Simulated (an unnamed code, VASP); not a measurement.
# Cross-check of NiSb (Breithauptite) between VASP and the unnamed code

Wanted: the spread between two codes on one cell, functional and k mesh.

Program: the unnamed code. Level of theory: plane waves, with VASP 6.6.1 beside it; single point at PBE, single point at RPBE and single point at PBE, spin-orbit coupling. Results are calculated unless marked as measured.

The database entry behind the starting cell differs from later determinations by our own check (c about 0.3 % short), so it need not match the best structure at ambient conditions.

### Step 1. The structure

The structure is hexagonal, space group P6_3/mmc (No. 194). Conventional cell: a = 3.928 Å, b = 3.928 Å, c = 5.120 Å, α = 90.00°, β = 90.00°, γ = 120.00°. Nearest to Sb lie 6 Ni at 2.60 Å. Nearest to Ni lie 2 Ni at 2.56 Å and 6 Sb at 2.60 Å. Farther neighbours are not listed.

### Step 2. VASP: single point, PBE

With cell and atoms fixed, the geometry can't cause a difference; cores, projectors, grids and the points listed under the comparison can.

Lines of VASP's logs that name or quote its potential files are left out.

INCAR

```
SYSTEM = NiSb
PREC = Accurate
ENCUT = 400
EDIFF = 1E-06
NELM = 100
ISMEAR = -1
SIGMA = 0.05
LREAL = .FALSE.
ALGO = Normal
GGA = PE
ISPIN = 2
MAGMOM = 0 0 1 1
LMAXMIX = 4
LORBIT = 11
LWAVE = .FALSE.
LCHARG = .FALSE.
KPAR = 2
ISIF = 2
```

POSCAR

```
NiSb
1.0
    3.9280000000      0.0000000000      0.0000000000
   -1.9640000000      3.4017477861      0.0000000000
    0.0000000000      0.0000000000      5.1200000000
Sb Ni
2 2
Direct
    0.6666666667      0.3333333333      0.7500000000
    0.3333333333      0.6666666667      0.2500000000
    0.0000000000      0.0000000000      0.5000000000
    0.0000000000      0.0000000000      0.0000000000
```

KPOINTS

```
Automatic mesh
0
Gamma
8 8 5
0 0 0
```

The projector-augmented-wave data sets are Sb and Ni (PBE family, release 64).

Launch:

```console
mpirun -np 2 vasp_std
```

Numbers of over 12 decimals in the logs are rounded to 6 here.

The log of the run:

```text
[banner, memory and clock lines left out]
running    2 mpi-ranks, on    1 nodes
 distrk:  each k-point on    1 cores,    2 groups
 distr:  one band on    1 cores,    1 groups

 POSCAR found type information on POSCAR SbNi
 POSCAR found :  2 types and       4 ions
 LDA part: xc-table for (Slater+PW92), standard interpolation
 POSCAR, INCAR and KPOINTS ok, starting setup
 FFT: planning ... GRIDC
 FFT: planning ... GRID_SOFT
 FFT: planning ... GRID
 WAVECAR not read
 entering main loop
       N       E                     dE             d eps       ncg     rms          rms(c)
DAV:   1     0.153391507239E+03    0.15339E+03   -0.10595E+04  2408   0.127E+03
DAV:   2    -0.137079448273E+02   -0.16710E+03   -0.16145E+03  2440   0.286E+02
DAV:   3    -0.213500883876E+02   -0.76421E+01   -0.74267E+01  2808   0.752E+01
DAV:   4    -0.215283797399E+02   -0.17829E+00   -0.17769E+00  2700   0.113E+01
DAV:   5    -0.215342751124E+02   -0.58954E-02   -0.58938E-02  2876   0.216E+00    0.142E+01
DAV:   6    -0.242868989255E+02   -0.27526E+01   -0.30350E+01  2668   0.103E+02    0.176E+01
DAV:   7    -0.202846773552E+02    0.40022E+01   -0.12028E+01  2664   0.730E+01    0.379E+00
DAV:   8    -0.203401096998E+02   -0.55432E-01   -0.12581E+00  3256   0.957E+00    0.256E+00
DAV:   9    -0.202849131180E+02    0.55197E-01   -0.22818E-01  2708   0.821E+00    0.630E-01
DAV:  10    -0.202862542239E+02   -0.13411E-02   -0.77466E-03  2692   0.931E-01    0.337E-01
DAV:  11    -0.202864819503E+02   -0.22773E-03   -0.97777E-04  2920   0.445E-01    0.210E-01
DAV:  12    -0.202862537103E+02    0.22824E-03   -0.72309E-04  2728   0.507E-01    0.459E-02
DAV:  13    -0.202862691803E+02   -0.15470E-04   -0.66359E-05  2564   0.561E-02    0.210E-02
DAV:  14    -0.202862700294E+02   -0.84909E-06   -0.50355E-06  2484   0.272E-02
   1 F= -.20286270E+02 E0= -.20276328E+02  d E =-.198840E-01  mag=     0.0001
```

From OUTCAR (step 2):

```text
ion  position               nearest neighbor table
   1  0.667  0.333  0.750-   3 2.60   4 2.60   3 2.60   4 2.60   3 2.60   4 2.60   2 3.42   2 3.42
                             2 3.42   2 3.42   2 3.42   2 3.42
   2  0.333  0.667  0.250-   3 2.60   4 2.60   3 2.60   4 2.60   3 2.60   4 2.60   1 3.42   1 3.42
                             1 3.42   1 3.42   1 3.42   1 3.42
   3  0.000  0.000  0.500-   4 2.56   4 2.56   1 2.60   2 2.60   1 2.60   2 2.60   1 2.60   2 2.60

  LATTYP: Found a hexagonal cell.
 ALAT       =     3.9280000000
 C/A-ratio  =     1.3034623218

 Subroutine GETGRP returns: Found 24 space group operations
 (whereof 12 operations were pure point group operations)

The static configuration has the point symmetry D_3d.
 The point group associated with its full space group is D_6h.

 Found     30 irreducible k-points:

   k-points           NKPTS =     30   k-points in BZ     NKDIM =     30   number of bands    NBANDS=     20

   dimension x,y,z NGX =    28 NGY =   28 NGZ =   36
   dimension x,y,z NGXF=    56 NGYF=   56 NGZF=   72

   ENCUT  =  400.0 eV  29.40 Ry    5.42 a.u.   6.41  6.41  8.35*2*pi/ulx,y,z

   NELECT =      30.0000    total number of electrons

 k-points in reciprocal lattice and weights: Automatic mesh
   0.00000000  0.00000000  0.00000000       0.003
   0.12500000  0.00000000  0.00000000       0.019
   0.25000000  0.00000000  0.00000000       0.019
   0.37500000 -0.00000000  0.00000000       0.019
   0.50000000  0.00000000  0.00000000       0.009
   0.12500000  0.12500000  0.00000000       0.019
   0.25000000  0.12500000  0.00000000       0.038
   0.37500000  0.12500000  0.00000000       0.038
   0.25000000  0.25000000  0.00000000       0.019
[...]
0.25000000  0.25000000  0.40000000       0.038
   0.37500000  0.25000000  0.40000000       0.038

 average (electrostatic) potential at core
       1 -82.9841       2 -82.9841       3 -81.4753       4 -81.4753

 E-fermi :  10.0322

 spin component 1
 k-point     1 :       0.0000    0.0000    0.0000
  band No.  band energies     occupation
    ...
      9       7.9321      1.00000
     10       7.9321      1.00000
     11       8.7180      1.00000
     12       8.7180      1.00000
     13      10.0245      0.53817
     14      10.6602      0.00000
     15      10.6602      0.00000
     16      12.5468      0.00000
     17      12.5468      0.00000
     18      13.2094      0.00000
    ...

 k-point     2 :       0.1250    0.0000    0.0000
  band No.  band energies     occupation
    ...
     10       7.9672      1.00000
     11       8.7074      1.00000
     12       8.7195      1.00000
     13       9.4433      0.99999
     14       9.9615      0.80439
     15      10.0367      0.47748
     16      11.7862      0.00000
     17      13.0994      0.00000
     18      13.7739      0.00000
     19      14.6160      0.00000
    ...

 k-point     3 :       0.2500    0.0000    0.0000
  band No.  band energies     occupation
    ...
     11       8.3546      1.00000
     12       8.6842      1.00000
     13       8.7239      1.00000
     14       9.0815      1.00000
     15       9.7141      0.99828
     16      10.9042      0.00000
     17      12.6117      0.00000
     18      13.7244      0.00000
     19      14.2428      0.00000
     20      16.1375      0.00000

 k-point     4 :       0.3750   -0.0000    0.0000
  band No.  band energies     occupation
    ...
     11       8.1464      1.00000
     12       8.3098      1.00000
     13       8.6628      1.00000
     14       8.7301      1.00000
     15       9.0617      1.00000
     16      10.0629      0.35089
     17      11.5228      0.00000
     18      13.6691      0.00000
     19      13.9924      0.00000
     20      15.6478      0.00000

 k-point     5 :       0.5000    0.0000    0.0000
  band No.  band energies     occupation
    ...
     12       8.1852      1.00000
     13       8.4555      1.00000
     14       8.6592      1.00000
     15       8.7336      1.00000
     16       9.6963      0.99879
     17      11.2021      0.00000
     18      13.5037      0.00000
     19      14.0577      0.00000
     20      15.4277      0.00000

 k-point     6 :       0.1250    0.1250    0.0000
  band No.  band energies     occupation
    ...
     11       8.4944      1.00000
     12       8.6923      1.00000
     13       8.7207      1.00000
     14       9.2181      1.00000
     15       9.8240      0.98467
     16      12.0270      0.00000
     17      12.5045      0.00000
     18      13.0430      0.00000
     19      15.3343      0.00000
     20      15.3639      0.00000

  Total        1.5660798      1.5660798      1.3262313      0.0000000      0.0000000      0.0000000
  in kB       36.6759110     36.6759110     31.0589175      0.0000000      0.0000000      0.0000000
  external PRESSURE =      34.8035798 kB  Pullay stress =       0.0000000 kB

  energy-cutoff  :      400.00
  volume of cell :       68.41
      direct lattice vectors                 reciprocal lattice vectors
     3.928000000  0.000000000  0.000000000     0.254582485  0.146983266  0.000000000
    -1.964000000  3.401747786  0.000000000     0.000000000  0.293966532  0.000000000
     0.000000000  0.000000000  5.120000000     0.000000000  0.000000000  0.195312500

 POSITION                                       TOTAL-FORCE (eV/Angst)
 -----------------------------------------------------------------------------------
      1.96400      1.13392      3.84000         0.000000     -0.000000      0.000000
     -0.00000      2.26783      1.28000        -0.000000      0.000000      0.000000
      0.00000      0.00000      2.56000         0.000000      0.000000      0.000000
      0.00000      0.00000      0.00000         0.000000      0.000000      0.000000
 -----------------------------------------------------------------------------------
    total drift:                               -0.000000      0.000000     -0.000000

  FREE ENERGIE OF THE ION-ELECTRON SYSTEM (eV)
  ---------------------------------------------------
  free  energy   TOTEN  =       -20.2862700294 eV

  energy  without entropy=      -20.2663860129  energy(sigma->0) =      -20.27632802

 total charge
# of ion       s       p       d       tot
------------------------------------------
    1        1.130   1.224   0.076   2.430
    2        1.130   1.224   0.076   2.430
    3        0.451   0.487   8.462   9.400
    4        0.451   0.487   8.462   9.400
--------------------------------------------------
tot          3.162   3.421  17.077  23.660

 magnetization (x)
# of ion       s       p       d       tot
------------------------------------------
    1        0.000  -0.000  -0.000  -0.000
    2        0.000  -0.000  -0.000  -0.000
    3        0.000   0.000   0.000   0.000
    4        0.000   0.000   0.000   0.000
--------------------------------------------------
tot          0.000  -0.000   0.000   0.001

[... 6 further parts left out ...]
```

The moments of VASP's start collapse, so its state is non-magnetic. At this level the cell is under a pressure of 3.5 GPa, so at these settings it is away from equilibrium.

### Step 3. The unnamed code: single point, PBE

The unnamed code runs on its default PAW (the set named soft_2) files.

The same cell, functional, mesh and smearing now go to the unnamed code, which takes its cutoff from its data sets.

input.yaml

```yaml
crystal:
  lattice:
    - [3.928, 0.0, 0.0]
    - [-1.964, 3.4017477861, 0.0]
    - [0.0, 0.0, 5.12]
  atoms:
    - { symbol: Sb, position: [0.6666666667, 0.3333333333, 0.75] }
    - { symbol: Sb, position: [0.3333333333, 0.6666666667, 0.25] }
    - { symbol: Ni, position: [0.0, 0.0, 0.5], spin: 1.0 }
    - { symbol: Ni, position: [0.0, 0.0, 0.0], spin: 1.0 }
hamiltonian:
  xc: pbe
  pseudopotentials: { kind: paw }
magnetization:
  spin_polarized: true
kpoints:
  mp_grid: { grid: [8, 8, 5] }
scf:
  occupations: { method: fermi_dirac, width: 0.05 }
  n_extra_bands: 5
output:
  forces: true
  stress: true
  eigenvalues: true
  write_density: true
  write_potential: true
  elf: true
  volumetric_format: npy
```

Launch:

```console
dft run input.yaml --threads 2 --pin off --max-ram 4608MiB --backend cpu --events-out ev --progress --plain --runs-dir out
```

The log of the run:

```text
Warning: the band count 38 (scf.n_extra_bands) hosts the net moment |M| = 2.0000 μB (N_el = 66) but caps the reachable moment at 2·n_bands − N_el = 10.0000 μB, below the 41 bands that the automatic rule leaves for it — a moment growing past the seed, or the majority channel's smearing tail, pins there with fewer empty majority states than that count leaves; raise or omit scf.n_extra_bands unless the cap is intended
scf.n_extra_bands = 5 over 33 filled bands (N_el = 66.0): the run solves 38 bands
Engine: dft, aarch64-unknown-linux-gnu
Pseudopotentials: kind: paw
Pseudopotential: Sb, paw, valence charge 15, recommended cutoff 420 eV (normal), Sb.paw
Pseudopotential: Ni, paw, valence charge 18, recommended cutoff 420 eV (normal), Ni.paw
Functional definition: PBE
  parameter kappa = 0.804
  parameter beta = 0.066725
  exchange = pbe_x(kappa = kappa, mu = beta*pi^2/3)
  correlation = pbe_c(beta = beta)
Crystal: 4 atoms, lattice volume = 68.414 Å³
Basis set: ecut = 420 eV, 1385 PW (Γ), exchange–correlation on 54×54×72 points (8 copies of the dense FFT grid, shifted against one another)
Bands: 38, of which v1, the nominal top of the filled ones, is band 33 counted from 1 (32 counted from 0)
Symmetry: 24 space group operations
Space group: P63/mmc (ITA 194), of the structure as read, at distance tolerance 4.1e-5 Å
Magnetic group: BNS 194.263 (UNI 1493), of the structure as read, at distance tolerance 4.1e-5 Å
k-points: 30 of 320
Non-local potential: Sb, projectors of the file, l = 0: 2, l = 1: 2, l = 2: 2, l = 3: 2
Non-local potential: Ni, projectors of the file, l = 0: 3, l = 1: 2, l = 2: 3, l = 3: 1
PAW form: soft (Blöchl's): semilocal exchange-correlation on the pseudo side does not see the compensation charge
PAW one-centre angular grid: Sb, 590 points (default); XC on 64 Gauss nodes
PAW one-centre angular grid: Ni, 590 points (default); XC on 64 Gauss nodes
Initial density: superposition of atomic densities (chi_scale 0.1, normalization cell)
Starting moments: Σ|m| = 2 μB on 2 of 4 sites
Initial wavefunctions: pseudopotential atomic-orbital guess
Functional: x = pbe(κ = 0.804, μ = 0.219515), c = pbe(β = 0.066725)
iter 1 solved again at ethr=3.10e-3 eV; its pass at ethr=3.10e-3 eV (dr2=2.04e0 eV) is discarded
SCF iter   1: F=—  HF=-24645.334156 eV  |F-HF|=—  |Δ(HF+E_count)|=         —  Δρ=8.44e-2 (↑5.13e-2 ↓8.44e-2)  dr2=2.05e0  dr2_m=2.68e0  M=0.261 μB ∫|m|=0.390 μB  β_m=0.30  ethr=3.10e-3  ⟨swp⟩=1.0  Hψ=11252  notcnv=0
Mixer restart at iter 1: flushing history
preconditioner: auto → Kerker (q_TF=auto, 2.712 Å⁻¹)  [metal: Δε(μ)=0.014 eV  Ē_g=16.398 eV  σ=0.050 eV  W_gap=0.07  n_scr=22 (ndim 8)  ℏωp=31.7 eV  f_vac=0.000  D(μ)=2.67/eV (n_scr^D=22)]
spin=Collinear: Kerker preconditioning applied to the charge; magnetization (m = ρ↑ − ρ↓) channel mixes plain (no charge-response kernel on spin).
SCF iter   2: F=—  HF=-24647.139587 eV  |F-HF|=—  |Δ(HF+E_count)|=    1.81e0  Δρ=6.66e-2 (↑3.86e-2 ↓6.66e-2)  dr2=1.71e0  dr2_m=1.60e0  M=0.165 μB ∫|m|=0.289 μB  β_m=0.61  ethr=3.10e-3  ⟨swp⟩=2.0  Hψ=2610  notcnv=0
SCF iter   3: F=—  HF=-24649.468799 eV  |F-HF|=—  |Δ(HF+E_count)|=    2.33e0  Δρ=7.46e-3 (↑7.46e-3 ↓6.69e-3)  dr2=2.54e-1  dr2_m=1.94e-3  M=-0.010 μB ∫|m|=0.017 μB  β_m=0.77  ethr=2.59e-3  ⟨swp⟩=3.0  Hψ=4079  notcnv=0  defer=14
SCF iter   4: F=—  HF=-24649.424518 eV  |F-HF|=—  |Δ(HF+E_count)|=   4.43e-2  Δρ=8.20e-3 (↑8.20e-3 ↓5.46e-3)  dr2=6.55e-2  dr2_m=1.48e-3  M=0.006 μB ∫|m|=0.014 μB  β_m=0.88  ethr=3.85e-4  ⟨swp⟩=2.0  Hψ=3601  notcnv=0  defer=16
SCF iter   5: F=—  HF=-24649.473835 eV  |F-HF|=—  |Δ(HF+E_count)|=   4.93e-2  Δρ=8.19e-3 (↑8.12e-3 ↓8.19e-3)  dr2=1.18e-1  dr2_m=4.00e-6  M=-0.001 μB ∫|m|=0.003 μB  β_m=0.66  ethr=9.92e-5  ⟨swp⟩=2.3  Hψ=4586  notcnv=0  defer=16
SCF iter   6: F=—  HF=-24649.431322 eV  |F-HF|=—  |Δ(HF+E_count)|=   4.25e-2  Δρ=3.93e-3 (↑2.12e-3 ↓3.93e-3)  dr2=1.85e-2  dr2_m=6.03e-4  M=-0.004 μB ∫|m|=0.005 μB  β_m=0.71  ethr=9.92e-5  ⟨swp⟩=2.2  Hψ=4863  notcnv=0  defer=16
SCF iter   7: F=—  HF=-24649.435700 eV  |F-HF|=—  |Δ(HF+E_count)|=   4.38e-3  Δρ=4.79e-4 (↑4.79e-4 ↓4.17e-4)  dr2=5.19e-4  dr2_m=4.28e-5  M=-0.001 μB ∫|m|=0.001 μB  β_m=0.86  ethr=2.81e-5  ⟨swp⟩=2.0  Hψ=3274  notcnv=0  defer=16
SCF iter   8: F=—  HF=-24649.435936 eV  |F-HF|=—  |Δ(HF+E_count)|=   2.36e-4  Δρ=3.45e-4 (↑2.67e-4 ↓3.45e-4)  dr2=2.30e-4  dr2_m=1.44e-6  M=-0.000 μB ∫|m|=0.000 μB  β_m=0.90  ethr=7.86e-7  ⟨swp⟩=2.0  Hψ=2702  notcnv=0  defer=16
SCF iter   9: F=—  HF=-24649.435990 eV  |F-HF|=—  |Δ(HF+E_count)|=   5.35e-5  Δρ=9.02e-5 (↑8.89e-5 ↓9.02e-5)  dr2=1.69e-5  dr2_m=1.67e-9  M=0.000 μB ∫|m|=0.000 μB  β_m=0.95  ethr=3.48e-7  ⟨swp⟩=2.0  Hψ=3151  notcnv=0  defer=16
SCF iter  10: F=—  HF=-24649.435990 eV  |F-HF|=—  |Δ(HF+E_count)|=   5.28e-7  Δρ=2.60e-5 (↑2.60e-5 ↓2.47e-5)  dr2=1.49e-6  dr2_m=6.03e-10  M=-0.000 μB ∫|m|=0.000 μB  β_m=0.95  ethr=2.56e-8  ⟨swp⟩=2.0  Hψ=3125  notcnv=0  defer=16
SCF iter  11: F=—  HF=-24649.435991 eV  |F-HF|=—  |Δ(HF+E_count)|=   2.32e-7  Δρ=1.18e-5 (↑1.18e-5 ↓1.15e-5)  dr2=3.06e-7  dr2_m=3.27e-11  M=-0.000 μB ∫|m|=0.000 μB  β_m=0.98  ethr=2.25e-9  ⟨swp⟩=2.1  Hψ=2833  notcnv=0  defer=16
SCF iter  12: F=—  HF=-24649.435991 eV  |F-HF|=—  |Δ(HF+E_count)|=   5.58e-9  Δρ=6.12e-7 (↑6.12e-7 ↓5.84e-7)  dr2=9.21e-10  dr2_m=1.01e-11  M=-0.000 μB ∫|m|=0.000 μB  β_m=0.96  ethr=4.64e-10  ⟨swp⟩=2.0  Hψ=2924  notcnv=0  defer=16
SCF iter  13: F=-24649.435991 eV  HF=-24649.435991 eV  |F-HF|=3.64e-9  |Δ(HF+E_count)|=  5.20e-10  Δρ=1.32e-6 (↑1.29e-6 ↓1.32e-6)  dr2=4.01e-9  dr2_m=2.44e-13  M=-0.000 μB ∫|m|=0.000 μB  ethr=1.40e-12  ⟨swp⟩=6.7  Hψ=14060  notcnv=0
SCF 1 converged in 13 iterations: F = -24649.435991 eV  dr2 = 4.01e-9
  greatest PAW one-centre occupation: 1.001 electrons in one spin orbital (limit 2), on the Ni atom at site 2 (counted from 0), in its partial waves of l = 1
WARN: the starting moments were not kept: the SCF closed with an absolute magnetisation of 5.3e-7 μB, where they sum to 2 μB in size (2 sites). That is at most 0.1 of that sum. Measured as dr2_m measures the in/out step, that magnetisation stands 2.6e-13 eV from none, at or under the dr2_threshold of 1.0e-7 eV: it is no larger than a step whose dr2_m would equal this threshold. The system may hold no moment; this SCF [...]
SCF converged after 13 iterations
Magnetization: -0.0000 μB (33.0000 up, 33.0000 down)
Absolute magnetization: 0.0000 μB (∫|ρ↑−ρ↓|, with the PAW one-centre terms)
Spin contamination: 0.0000 ħ² per cell (⟨S²⟩ above its minimum at these occupations)
Per-site moments (μB) at R_I (Å): [(6.231576546147128e-9, 1.074201), (6.231576641672384e-9, 1.074201), (-1.7801282585884415e-7, 1.056), (-1.780128258333356e-7, 1.056)]
Free energy (F): -24649.435991 eV
Harris-Foulkes:  -24649.435991 eV  (|F-HF|=3.64e-9)
Internal energy: -24649.416473 eV  (E = F + TS)
E sigma→0 (E₀):  -24649.426232 eV
Entropy (-TS):   -0.019517 eV (-4.879 meV/atom)
Fermi energy:    15.290714 eV
--- Per-component energies (eV) ---
  E_band       = -861.917741
  E_kinetic    = 988.274458
  E_local      = -11073.574266  (includes V_loc(G=0)·N_el)
  E_nonlocal   = 2007.438045
  E_hartree    = 4846.384328
  E_xc         = -448.571906
  E_vxc        = -414.324190  (∫ρ·V_xc dr)
  E_paw        = -12422.958675  (= ΣΔE_a)
  E_vpaw       = -2062.508472  (= ΣTr[D̂ρ^β])
  E_aug_tail   = 0.000955  (compensation charges beyond the density's cutoff)
  E_ewald      = -8546.409412
  E_smearing   = -0.019517  (= −TS)
  E_closure    = 0.000000  (closes the sum)
  Σ components = -24649.435991   (vs F -24649.435991, Δ=0.00e0)
--- Forces (eV/Å), atoms counted from 1 ---
  atom   1  Sb     0.00000000     0.00000000     0.00000000
  atom   2  Sb     0.00000000    -0.00000000    -0.00000000
  atom   3  Ni     0.00000000     0.00000000     0.00000000
  atom   4  Ni     0.00000000     0.00000000    -0.00000000
  max |Σ_I F_I| component: 1.31e-30 eV/Å
--- Stress (GPa, compression-positive) ---
        3.983615      -0.000000       0.000000
        0.000000       3.983615       0.000000
        0.000000       0.000000       3.299535
  P = ⅓ Tr σ = 3.7556 GPa (37.556 kbar)
--- Band table (eV; the first three rows and the last of 60) ---
  k-point 0 ↑: bands = [... 29 lower, 13.9780, 15.2905, 15.8912, 15.8912, 17.8153, 17.8153, 18.4611, 19.3621, ... 1 higher]
  k-point 1 ↑: bands = [... 29 lower, 13.7429, 15.1086, 16.3178, 16.3178, 17.7910, 17.7910, 18.2921, 18.8543, ... 1 higher]
  k-point 2 ↑: bands = [... 29 lower, 13.3827, 15.0879, 16.4087, 17.0833, 17.0833, 17.6178, 17.6178, 19.9006, ... 1 higher]
  k-point 29 ↓: bands = [... 29 lower, 13.4493, 13.7915, 13.8261, 14.0806, 14.3354, 18.5988, 19.2969, 21.7290, ... 1 higher]
```

Wall time 16 s (2 threads of Arm Neoverse N1, shared host); peak memory 0.45 GiB.

The run ends at a pressure of 3.76 GPa.

### Step 4. Comparison

Known differences besides the potentials themselves: the data sets hold 66 valence electrons in the unnamed code (default PAW (the set named soft_2) files) and 30 in VASP; the cutoff is 420 eV in the unnamed code and 400 eV in VASP; VASP leaves aspherical gradient terms in its spheres out (LASPH is not set), the unnamed code keeps them. Total energies have different zeros and are not compared.

Both answers:

```csv
quantity,unnamed code,VASP,difference
pressure (GPa),3.76,3.48,+0.28
pressure without the unnamed code's Pulay correction (GPa),3.69,3.48,+0.21
```

The unnamed code's pressure holds a Pulay correction of 0.06 GPa; VASP's holds none.

[end of part 1 of 2]

[Lines on the potential files, build, host, timing and source positions are cut from VASP's logs without a mark.]

[Logs are printed without paths, hosts, clocks, repeated set-up lines and the standing remarks that a program may print on its own settings, such as how far it seeks lower states.]

[Hosts, paths, dates, database ids (printed as entryN), source tags and the programs' standing remarks are cut or masked in the printed files.]
